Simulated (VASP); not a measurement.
# HfPbO3 (Pm-3m) in VASP: further runs

HfPbO3 is run at these levels: PBEsol; tasks: single point.

All numbers are computed with VASP 6.6.1; they aren't measurements. Logs are shortened: lines on timing, memory, paths and dates and some standing lists are left out, and cuts for length are marked.

**1. The cell of the first run**

It takes space group Pm-3m (No. 221, cubic). The conventional cell has a = 4.118 Å, b = 4.118 Å, c = 4.118 Å, α = 90.00°, β = 90.00°, γ = 90.00°. Within 2.7 Å of Hf (site symmetry m-3m) lie 6 O at 2.06 Å. Pb (site symmetry m-3m) has 12 O at 2.91 Å and 8 Hf at 3.57 Å within 3.8 Å. Within 2.7 Å of O (site symmetry 4/mmm) lie 2 Hf at 2.06 Å.

**2. Single point, PBEsol**

Contents of INCAR:

```
PREC = Accurate
ENCUT = 600
EDIFF = 1E-6
ISMEAR = 0
SIGMA = 0.01
LREAL = F
LASPH = T
NELM = 120
ALGO = Normal
ISIF = 2
LWAVE = F
LCHARG = F
GGA = PS
NBANDS = 29
GGA_COMPAT = F
```

Contents of KPOINTS:

```
regular mesh
0
Gamma
  5 5 5
```

Contents of POSCAR:

```
HfPbO3
1.0
    4.1182101044      0.0000000000      0.0000000000
    0.0000000000      4.1182101044      0.0000000000
    0.0000000000      0.0000000000      4.1182101044
Hf Pb O
1 1 3
Direct
    0.5000000000      0.5000000000      0.5000000000
    0.0000000000      0.0000000000      0.0000000000
    0.0000000000      0.5000000000      0.5000000000
    0.5000000000      0.0000000000      0.5000000000
    0.5000000000      0.5000000000      0.0000000000
```

Potentials or basis: VASP PAW PBE potentials, release 64 (Hf_pv, Pb_d, O).

The run is started by

```console
cat potpaw_PBE.64/Hf_pv/POTCAR potpaw_PBE.64/Pb_d/POTCAR potpaw_PBE.64/O/POTCAR > POTCAR
mpirun -np 1 vasp_std > vasp.out
```

OUTCAR:

```text
PREC = Accurate
   ENCUT = 600
   EDIFF = 1E-6
   ISMEAR = 0
   LREAL = F
   LASPH = T
   NELM = 120
   ISIF = 2
   GGA = PS

 ion  position               nearest neighbor table
   1  0.500  0.500  0.500-   3 2.06   4 2.06   5 2.06   5 2.06   4 2.06   3 2.06   2 3.57   2 3.57
                             2 3.57   2 3.57   2 3.57   2 3.57   2 3.57   2 3.57
   2  0.000  0.000  0.000-   3 2.91   4 2.91   5 2.91   3 2.91   4 2.91   3 2.91   5 2.91   3 2.91
                             4 2.91   5 2.91   4 2.91   5 2.91   1 3.57   1 3.57   1 3.57   1 3.57
   3  0.000  0.500  0.500-   1 2.06   1 2.06   2 2.91   2 2.91   2 2.91   2 2.91
   4  0.500  0.000  0.500-   1 2.06   1 2.06   2 2.91   2 2.91   2 2.91   2 2.91
   5  0.500  0.500  0.000-   1 2.06   1 2.06   2 2.91   2 2.91   2 2.91   2 2.91

  LATTYP: Found a simple cubic cell.
 ALAT       =     4.1182101044

  Lattice vectors:

 A1 = (   4.1182101044,   0.0000000000,   0.0000000000)
 A2 = (   0.0000000000,   4.1182101044,   0.0000000000)
 A3 = (   0.0000000000,   0.0000000000,   4.1182101044)

Analysis of symmetry for initial positions (statically):
=====================================================================
 Subroutine PRICEL returns:
 Original cell was already a primitive cell.

 Routine SETGRP: Setting up the symmetry group for a
 simple cubic supercell.

 Subroutine GETGRP returns: Found 48 space group operations
 (whereof 48 operations were pure point group operations)
 out of a pool of 48 trial point group operations.

The static configuration has the point symmetry O_h .

Analysis of symmetry for dynamics (positions and initial velocities):
=====================================================================
 Subroutine PRICEL returns:
 Original cell was already a primitive cell.

 Routine SETGRP: Setting up the symmetry group for a
 simple cubic supercell.

 Subroutine GETGRP returns: Found 48 space group operations
 (whereof 48 operations were pure point group operations)
 out of a pool of 48 trial point group operations.

The dynamic configuration has the point symmetry O_h .

 Subroutine INISYM returns: Found 48 space group operations
 (whereof 48 operations are pure point group operations),
 and found     1 'primitive' translations

----------------------------------------------------------------------------------------

                                     Primitive cell
[... 82 lines left out ...]
   EDIFF  = 0.1E-05   stopping-criterion for ELM
   LREAL  =      F    real-space projection
   EDIFFG = 0.1E-04   stopping-criterion for IOM
   NSW    =      0    number of steps for IOM
   IBRION =     -1    ionic relax: 0-MD 1-quasi-New 2-CG
   NFREE  =      0    steps in history (QN), initial steepest desc. (CG)
   ISIF   =      2    stress and relaxation
   ISYM   =      2    0-nonsym 1-usesym 2-fastsym
   POTIM  = 0.5000    time-step for ionic-motion
   TEBEG  =    0.0;   TEEND  =   0.0 temperature during run
   PSTRESS=    0.0 pullay stress
   NELECT =      42.0000    total number of electrons
   NUPDOWN=      -1.0000    fix difference up-down
   EMIN   =  10.00;   EMAX   =-10.00  energy-range for DOS
   EFERMI =   0.00;   METHOD = LEGACY
   ISMEAR =     0;   SIGMA  =   0.01  broadening in eV -4-tet -1-fermi 0-gaus
   EFERMI_NEDOS =   21; number of points for ismear=-14 and -15
   IALGO  =     38    algorithm
   IMIX   =      4    mixing-type and parameters
     AMIX     =   0.40;   BMIX     =  1.00
     AMIX_MAG =   1.60;   BMIX_MAG =  1.00
  volume/ion in A,a.u.               =      13.97        94.27
  Fermi-wavevector in a.u.,A,eV,Ry     =   1.381813  2.611249 25.979080  1.909409
  Thomas-Fermi vector in A             =   2.506563
   LORBIT       =      0    0 simple, 1 ext, 2 COOP (PROOUT), +10 PAW based schemes
   GGA     = PS    functional components
   LHFCALC =     F    Hartree Fock is set to
   AEXX    =    0.0000 exact exchange contribution
   IVDW    =     0    specifies the selected vdW correction
   LEPSILON=     F    determine dielectric tensor
   LRPA    =     F    only Hartree local field effects (RPA)
 non-spin polarized calculation
 Gauss-broadening in eV      SIGMA  =   0.01
  energy-cutoff  :      600.00
  volume of cell :       69.84
 maximum number of plane-waves:      2340
 NGX is ok and might be reduce to    36
   NGX = 17   NGY = 17   NGZ = 17

 number of electron      41.9999990 magnetization

 Free energy of the ion-electron system (eV)
  ---------------------------------------------------
  ext. energy  EPLUGINS =         0.00000000
  ---------------------------------------------------
  free energy    TOTEN  =       -43.05640300 eV

  energy without entropy =      -43.05640300  energy(sigma->0) =      -43.05640300

 E-fermi :   4.0005     XC(G=0): -11.3630

 val. band max:        3.9428499095   @ k =   0.4000   0.4000   0.4000
 cond. band min:       6.8958134638   @ k =   0.4000   0.0000   0.0000
 fundamental gap:      2.9529635542
 Fermi energy:         4.0004868104

 k-point     1 :       0.0000    0.0000    0.0000
  band No.  band energies     occupation
      1     -24.5059      2.00000
      2     -24.5059      2.00000
      3     -24.5059      2.00000
      4     -13.0322      2.00000
      5     -12.2932      2.00000
      6     -12.2932      2.00000
[... 309 lines left out ...]
     28      15.3503      0.00000
     29      15.3503      0.00000

------------------------ aborting loop because EDIFF is reached ----------------------------------------

  FORCE on cell =-STRESS in cart. coord.  units (eV):
  Direction    XX          YY          ZZ          XY          YZ          ZX
  --------------------------------------------------------------------------------------
  -------------------------------------------------------------------------------------
  Total       -0.6833321     -0.6833321     -0.6833321      0.0000000      0.0000000     -0.0000000
  in kB      -15.6753369    -15.6753369    -15.6753369      0.0000000      0.0000000     -0.0000000
  external PRESSURE =     -15.6753369 kB  Pullay stress =       0.0000000 kB

 VOLUME and BASIS-vectors are now :
 -----------------------------------------------------------------------------
  energy-cutoff  :      600.00
  volume of cell :       69.84
      direct lattice vectors                 reciprocal lattice vectors
     4.118210104  0.000000000  0.000000000     0.242823939  0.000000000  0.000000000
     0.000000000  4.118210104  0.000000000     0.000000000  0.242823939  0.000000000
     0.000000000  0.000000000  4.118210104     0.000000000  0.000000000  0.242823939

 POSITION                                       TOTAL-FORCE (eV/Angst)
 -----------------------------------------------------------------------------------
      2.05911      2.05911      2.05911         0.000000      0.000000      0.000000
      0.00000      0.00000      0.00000         0.000000      0.000000      0.000000
      0.00000      2.05911      2.05911         0.000000      0.000000      0.000000
      2.05911      0.00000      2.05911         0.000000      0.000000      0.000000
      2.05911      2.05911      0.00000         0.000000      0.000000      0.000000
 -----------------------------------------------------------------------------------
    total drift:                                0.000000      0.000000      0.000000

  FREE ENERGIE OF THE ION-ELECTRON SYSTEM (eV)
  ---------------------------------------------------
  free  energy   TOTEN  =       -43.0564029979 eV

  energy  without entropy=      -43.0564029979  energy(sigma->0) =      -43.05640300
```

OSZICAR:

```text
N       E                     dE             d eps       ncg     rms          rms(c)
DAV:   1     0.452071072908E+03    0.45207E+03   -0.23600E+04   580   0.180E+03
DAV:   2    -0.262032611115E+01   -0.45469E+03   -0.43222E+03   663   0.484E+02
DAV:   3    -0.483874818448E+02   -0.45767E+02   -0.44848E+02   686   0.147E+02
DAV:   4    -0.501899941781E+02   -0.18025E+01   -0.17973E+01   723   0.299E+01
DAV:   5    -0.502463940223E+02   -0.56400E-01   -0.56388E-01   750   0.539E+00    0.665E+01
DAV:   6    -0.433461790211E+02    0.69002E+01   -0.31756E+01   712   0.348E+01    0.538E+01
DAV:   7    -0.431323142186E+02    0.21386E+00   -0.25045E+00   640   0.932E+00    0.321E+01
DAV:   8    -0.430694906244E+02    0.62824E-01   -0.27635E-01   782   0.582E+00    0.777E+00
DAV:   9    -0.430566139803E+02    0.12877E-01   -0.73320E-02   757   0.205E+00    0.215E+00
DAV:  10    -0.430562851209E+02    0.32886E-03   -0.31054E-03   798   0.831E-01    0.647E-01
DAV:  11    -0.430564094762E+02   -0.12436E-03   -0.65725E-04   828   0.213E-01    0.772E-02
DAV:  12    -0.430564030463E+02    0.64299E-05   -0.57601E-05   712   0.116E-01    0.251E-02
DAV:  13    -0.430564029979E+02    0.48398E-07   -0.57245E-06   774   0.250E-02
   1 F= -.43056403E+02 E0= -.43056403E+02  d E =-.134986E-17
```

stdout:

```text
POSCAR found type information on POSCAR HfPbO
 POSCAR found :  3 types and       5 ions
 scaLAPACK will be used
 -----------------------------------------------------------------------------
|                                                                             |
|                                                                             |
|     You enforced a specific xc type in the INCAR file but a different       |
|     I HOPE YOU KNOW WHAT YOU ARE DOING!                                     |
|                                                                             |
 -----------------------------------------------------------------------------

 LDA part: xc-table for (Slater+PW92), standard interpolation
 POSCAR, INCAR and KPOINTS ok, starting setup
 FFT: planning ... GRIDC
 FFT: planning ... GRID_SOFT
 FFT: planning ... GRID
 WAVECAR not read
 entering main loop
```

It used 26 s of CPU time on 1 thread of Intel Xeon 8481C (shared host).

What came out:

```
Free energy            : -43.0564 eV
Pressure               : -1.6 GPa
Band gap on the k mesh : 2.95 eV (least direct gap 3.11 eV)
```

Caveat: the PAW data sets were made with another functional, which shifts forces and pressure a little; spin-orbit coupling is left out, which moves the levels of the heavy elements; an odd mesh through Γ misses points on the zone boundary, where band edges can lie.

**3. Single point, PBEsol**

This run uses another cell than the first one, of 14.35 Å³/atom.

INCAR is that of step 2.

KPOINTS is that of step 2.

POSCAR, as its differences from that of step 2:

```diff
@@ -2,5 +2,5 @@
 1.0
-    4.1182101044      0.0000000000      0.0000000000
-    0.0000000000      4.1182101044      0.0000000000
-    0.0000000000      0.0000000000      4.1182101044
+    4.1554810000      0.0000000000      0.0000000000
+    0.0000000000      4.1554810000      0.0000000000
+    0.0000000000      0.0000000000      4.1554810000
 Hf Pb O
```

Potentials or basis: VASP PAW PBE potentials, release 64 (Hf_pv, Pb_d, O).

The run is started by

```console
cat potpaw_PBE.64/Hf_pv/POTCAR potpaw_PBE.64/Pb_d/POTCAR potpaw_PBE.64/O/POTCAR > POTCAR
mpirun -np 1 vasp_std > vasp.out
```

It took 15 s on 1 thread of Intel Xeon 8481C, shared host; peak memory 0.21 GiB.

The run converged. Its results:

* Free energy: -43.0140 eV
* Pressure: -6.0 GPa
* Band gap on the k mesh: 2.85 eV (least direct gap 3.06 eV)

Levels at points of the mesh, in eV from the valence-band top:
```csv
k point,band 18,band 19,band 20,band 21,band 22,band 23,band 24,band 25
"(0.00, 0.00, 0.00)",-0.87,-0.36,-0.36,-0.36,4.23,4.23,4.23,6.54
```

Caveat: the cell stands under tension; the PAW data sets were made with another functional, which shifts forces and pressure a little; spin-orbit coupling is left out, which moves the levels of the heavy elements; an odd mesh through Γ misses points on the zone boundary, where band edges can lie.
